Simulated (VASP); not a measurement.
# Ba3Sr (P1) in VASP: a series of runs

Ba3Sr is run at these levels: r2SCAN; tasks: single point.

Everything below comes from runs of VASP 6.6.1. Logs are shortened: lines on timing, memory, paths and dates and some standing lists are left out, and cuts for length are marked.

### Step 1. The cell of the first run

The typed cell holds 4 atoms: a = 7.023 Å, b = 7.220 Å, c = 7.050 Å, α = 59.18°, β = 60.18°, γ = 62.02°.

### Step 2. Single point, r2SCAN

POSCAR reads:

```
Ba3Sr
1.0
   -0.0444300000      5.0072400000      4.9244400000
    5.2163100000     -0.1103300000      4.9903400000
    5.0563400000      4.9131600000      0.0496500000
Ba Sr
3 1
Direct
    0.2524100000      0.2483700000      0.2521500000
    0.7455300000      0.7566200000      0.7502000000
    0.4946900000      0.5053300000      0.5002000000
    0.9965175304      0.9952882892      0.0038679525
```

INCAR.step1 reads:

```
SYSTEM = Ba3Sr
PREC = Accurate ; ENCUT = 520
ISMEAR = 1 ; SIGMA = 0.15
LREAL = .False. ; LASPH = .True.
NELM = 60 ; NBANDS = 28
GGA = PE ; ALGO = Normal
EDIFF = 1E-4 ; LWAVE = .True.
LCHARG = .False.
```

INCAR.step2 reads:

```
SYSTEM = Ba3Sr
PREC = Accurate ; ENCUT = 520
EDIFF = 1E-6 ; ISMEAR = 1
SIGMA = 0.15 ; LREAL = .False.
LASPH = .True. ; NELM = 60
ALGO = Normal ; ISIF = 2
LWAVE = .False. ; LCHARG = .True.
METAGGA = R2SCAN ; LMIXTAU = .True.
LELF = .True. ; LVHAR = .True.
NBANDS = 28 ; ISTART = 1
```

KPOINTS reads:

```
regular mesh
0
Gamma
  3 3 3
  0 0 0
```

Potentials or basis: VASP PAW PBE potentials, release 64 (Ba_sv, Sr_sv).

Launch:

```
cat potpaw_PBE.64/Ba_sv/POTCAR potpaw_PBE.64/Sr_sv/POTCAR > POTCAR
cp INCAR.step1 INCAR
mpirun -np 1 vasp_std > vasp.out
cp INCAR.step2 INCAR
mpirun -np 1 vasp_std > vasp.out
```

OUTCAR:

```text
SYSTEM = Ba3Sr
   PREC = Accurate
   ENCUT = 520
   EDIFF = 1E-6
   ISMEAR = 1
   LREAL = .False.
   LASPH = .True.
   NELM = 60
   ISIF = 2
   METAGGA = R2SCAN
   ISTART = 1

 ion  position               nearest neighbor table
   1  0.252  0.248  0.252-   4 4.28   3 4.28   3 4.32   4 4.35   4 4.37   3 4.42   3 4.43   4 4.44

   2  0.746  0.757  0.750-   4 4.25   3 4.27   4 4.29   3 4.34   4 4.37   3 4.38   3 4.45   4 4.53

   3  0.495  0.505  0.500-   2 4.27   1 4.28   1 4.32   2 4.34   2 4.38   1 4.42   1 4.43   2 4.45
                             4 4.89
   4  0.997  0.995  0.004-   2 4.25   1 4.28   2 4.29   1 4.35   1 4.37   2 4.37   1 4.44   2 4.53
                             3 4.89

  LATTYP: Found a triclinic cell.
 ALAT       =     7.2198030472
 B/A-ratio  =     1.3664943344
 C/A-ratio  =     0.9765367303
 COS(alpha) =     0.0142927385
 COS(beta)  =     0.5123742069
 COS(gamma) =     0.6996398147

  Lattice vectors:

 A1 = (  -5.2163100000,   0.1103300000,  -4.9903400000)
 A2 = (  -0.1155400000,   0.0162500000,  -9.8651300000)
 A3 = (  -5.0563400000,  -4.9131600000,  -0.0496500000)

Analysis of symmetry for initial positions (statically):
=====================================================================
 Subroutine PRICEL returns:
 Original cell was already a primitive cell.

 Routine SETGRP: Setting up the symmetry group for a
 triclinic supercell.

 Subroutine GETGRP returns: Found  1 space group operations
 (whereof  1 operations were pure point group operations)
 out of a pool of  2 trial point group operations.

The static configuration has the point symmetry C_1 .

Analysis of symmetry for dynamics (positions and initial velocities):
=====================================================================
 Subroutine PRICEL returns:
 Original cell was already a primitive cell.

 Routine SETGRP: Setting up the symmetry group for a
 triclinic supercell.

 Subroutine GETGRP returns: Found  1 space group operations
 (whereof  1 operations were pure point group operations)
 out of a pool of  2 trial point group operations.

The dynamic configuration has the point symmetry C_1 .

 Subroutine INISYM returns: Found  1 space group operations
 (whereof  1 operations are pure point group operations),
 and found     1 'primitive' translations

----------------------------------------------------------------------------------------

                                     Primitive cell

  volume of cell :     255.0932
[... 82 lines left out ...]
   EDIFF  = 0.1E-05   stopping-criterion for ELM
   LREAL  =      F    real-space projection
   EDIFFG = 0.1E-04   stopping-criterion for IOM
   NSW    =      0    number of steps for IOM
   IBRION =     -1    ionic relax: 0-MD 1-quasi-New 2-CG
   NFREE  =      0    steps in history (QN), initial steepest desc. (CG)
   ISIF   =      2    stress and relaxation
   ISYM   =      2    0-nonsym 1-usesym 2-fastsym
   POTIM  = 0.5000    time-step for ionic-motion
   TEBEG  =    0.0;   TEEND  =   0.0 temperature during run
   PSTRESS=    0.0 pullay stress
   NELECT =      40.0000    total number of electrons
   NUPDOWN=      -1.0000    fix difference up-down
   EMIN   =  10.00;   EMAX   =-10.00  energy-range for DOS
   EFERMI =   0.00;   METHOD = LEGACY
   ISMEAR =     1;   SIGMA  =   0.15  broadening in eV -4-tet -1-fermi 0-gaus
   EFERMI_NEDOS =   21; number of points for ismear=-14 and -15
   IALGO  =     38    algorithm
   IMIX   =      4    mixing-type and parameters
     AMIX     =   0.40;   BMIX     =  1.00
     AMIX_MAG =   1.60;   BMIX_MAG =  1.00
  volume/ion in A,a.u.               =      63.77       430.36
  Fermi-wavevector in a.u.,A,eV,Ry     =   0.882799  1.668248 10.603484  0.779334
  Thomas-Fermi vector in A             =   2.003479
   LORBIT       =      0    0 simple, 1 ext, 2 COOP (PROOUT), +10 PAW based schemes
   METAGGA = R2SCAN    functional components
   LHFCALC =     F    Hartree Fock is set to
   AEXX    =    0.0000 exact exchange contribution
   IVDW    =     0    specifies the selected vdW correction
   LEPSILON=     F    determine dielectric tensor
   LRPA    =     F    only Hartree local field effects (RPA)
 non-spin polarized calculation
 Methfessel and Paxton  Order N= 1 SIGMA  =   0.15
  energy-cutoff  :      520.00
  volume of cell :      255.09
 maximum number of plane-waves:      6885
 NGX is ok and might be reduce to    54
   NGX = 27   NGY = 27   NGZ = 27

 number of electron      40.0000000 magnetization

 Free energy of the ion-electron system (eV)
  ---------------------------------------------------
  ext. energy  EPLUGINS =         0.00000000
  ---------------------------------------------------
  free energy    TOTEN  =       -94.42558778 eV

  energy without entropy =      -94.44162651  energy(sigma->0) =      -94.43093403

 E-fermi :   1.6438     XC(G=0):  -7.6699

 val. band max:        1.4693976923   @ k =   0.3333   0.3333   0.3333
 cond. band min:       1.7030566831   @ k =   0.0000   0.0000   0.0000
 fundamental gap:      0.2336589908
 Fermi energy:         1.6437841586

 k-point     1 :       0.0000    0.0000    0.0000
  band No.  band energies     occupation
      1     -36.6013      2.00000
      2     -28.4318      2.00000
      3     -28.3873      2.00000
      4     -28.3760      2.00000
      5     -17.9630      2.00000
      6     -17.9478      2.00000
[... 423 lines left out ...]
     27       2.9921     -0.00000
     28       3.1961     -0.00000

------------------------ aborting loop because EDIFF is reached ----------------------------------------

  FORCE on cell =-STRESS in cart. coord.  units (eV):
  Direction    XX          YY          ZZ          XY          YZ          ZX
  --------------------------------------------------------------------------------------
  -------------------------------------------------------------------------------------
  Total       -0.7251529     -0.3732641     -0.1022307      0.7820188      0.0131134     -0.4339393
  in kB       -4.5545055     -2.3443790     -0.6420855      4.9116657      0.0823620     -2.7254651
  external PRESSURE =      -2.5136567 kB  Pullay stress =       0.0000000 kB

 VOLUME and BASIS-vectors are now :
 -----------------------------------------------------------------------------
  energy-cutoff  :      520.00
  volume of cell :      255.09
      direct lattice vectors                 reciprocal lattice vectors
    -0.044430000  5.007240000  4.924440000    -0.096136676  0.097900930  0.102654351
     5.216310000 -0.110330000  4.990340000     0.093871369 -0.097618613  0.100106922
     5.056340000  4.913160000  0.049650000     0.100085533  0.101567278 -0.102372033

 POSITION                                       TOTAL-FORCE (eV/Angst)
 -----------------------------------------------------------------------------------
      2.55932      2.47533      2.49495         0.015545     -0.055258     -0.037084
      7.70691      7.33542      7.48436        -0.031185      0.013901     -0.034267
      5.14316      4.87884      4.98267        -0.010616      0.039593      0.005686
      5.16701      4.89900      9.87431         0.026256      0.001763      0.065665
 -----------------------------------------------------------------------------------
    total drift:                                0.000004     -0.000867     -0.000211

  FREE ENERGIE OF THE ION-ELECTRON SYSTEM (eV)
  ---------------------------------------------------
  free  energy   TOTEN  =       -94.4255877822 eV

  energy  without entropy=      -94.4416265126  energy(sigma->0) =      -94.43093403
```

OUTCAR.step1:

```text
SYSTEM = Ba3Sr
   PREC = Accurate
   ENCUT = 520
   ISMEAR = 1
   LREAL = .False.
   LASPH = .True.
[... 659 lines left out ...]
      7.70691      7.33542      7.48436        -0.024580      0.004303     -0.034378
      5.14316      4.87884      4.98267        -0.006379      0.034146      0.012477
      5.16701      4.89900      9.87431         0.021210      0.005843      0.056792
 -----------------------------------------------------------------------------------
    total drift:                                0.000269     -0.000580      0.000168

  FREE ENERGIE OF THE ION-ELECTRON SYSTEM (eV)
  ---------------------------------------------------
  free  energy   TOTEN  =        -7.3566738351 eV

  energy  without entropy=       -7.3709749835  energy(sigma->0) =       -7.36144088
```

OSZICAR.step1:

```text
N       E                     dE             d eps       ncg     rms          rms(c)
DAV:   1     0.305354963125E+03    0.30535E+03   -0.16578E+04   784   0.119E+03
DAV:   2     0.142075646974E+02   -0.29115E+03   -0.28658E+03  1176   0.239E+02
DAV:   3    -0.652708436991E+01   -0.20735E+02   -0.20460E+02  1056   0.639E+01
DAV:   4    -0.736601444991E+01   -0.83893E+00   -0.83533E+00  1284   0.942E+00
DAV:   5    -0.738012485957E+01   -0.14110E-01   -0.14086E-01   992   0.110E+00    0.979E+00
DAV:   6    -0.735777521619E+01    0.22350E-01   -0.67233E-02  1036   0.111E+00    0.596E+00
DAV:   7    -0.735603370435E+01    0.17415E-02   -0.12699E-01  1004   0.172E+00    0.324E-01
DAV:   8    -0.735662069888E+01   -0.58699E-03   -0.12962E-02  1052   0.377E-01    0.168E-01
DAV:   9    -0.735667383511E+01   -0.53136E-04   -0.64763E-04   872   0.950E-02
   1 F= -.73566738E+01 E0= -.73614409E+01  d E =0.143011E-01
```

Wall time 5.3 min (1 thread of Intel Xeon 6975P-C (Granite Rapids), shared host); peak memory 0.46 GiB.

Results:

```yaml
Free_energy: -94.4256 eV
Pressure: -0.3 GPa
Largest_force: 0.071 eV/Å
```

Forces in eV/Å, atoms in the order of the input:
```
Ba   0.016 -0.055 -0.037
Ba  -0.031  0.014 -0.034
Ba  -0.011  0.040  0.006
Sr   0.026  0.002  0.066
```

Levels at points of the mesh, in eV from the Fermi level:
```
           k point  band 17  band 18  band 19  band 20  band 21  band 22  band 23  band 24
(0.00, 0.00, 0.00)    -3.18    -0.58    -0.51     0.06     0.20     0.24     0.51     0.67
```

Caveat: the k points lie up to 0.37 Å⁻¹ apart; the PAW data sets were made with another functional, which shifts forces and pressure a little; spin-orbit coupling is left out, which moves the levels of the heavy elements.

(Continued in part 2 of 2.)
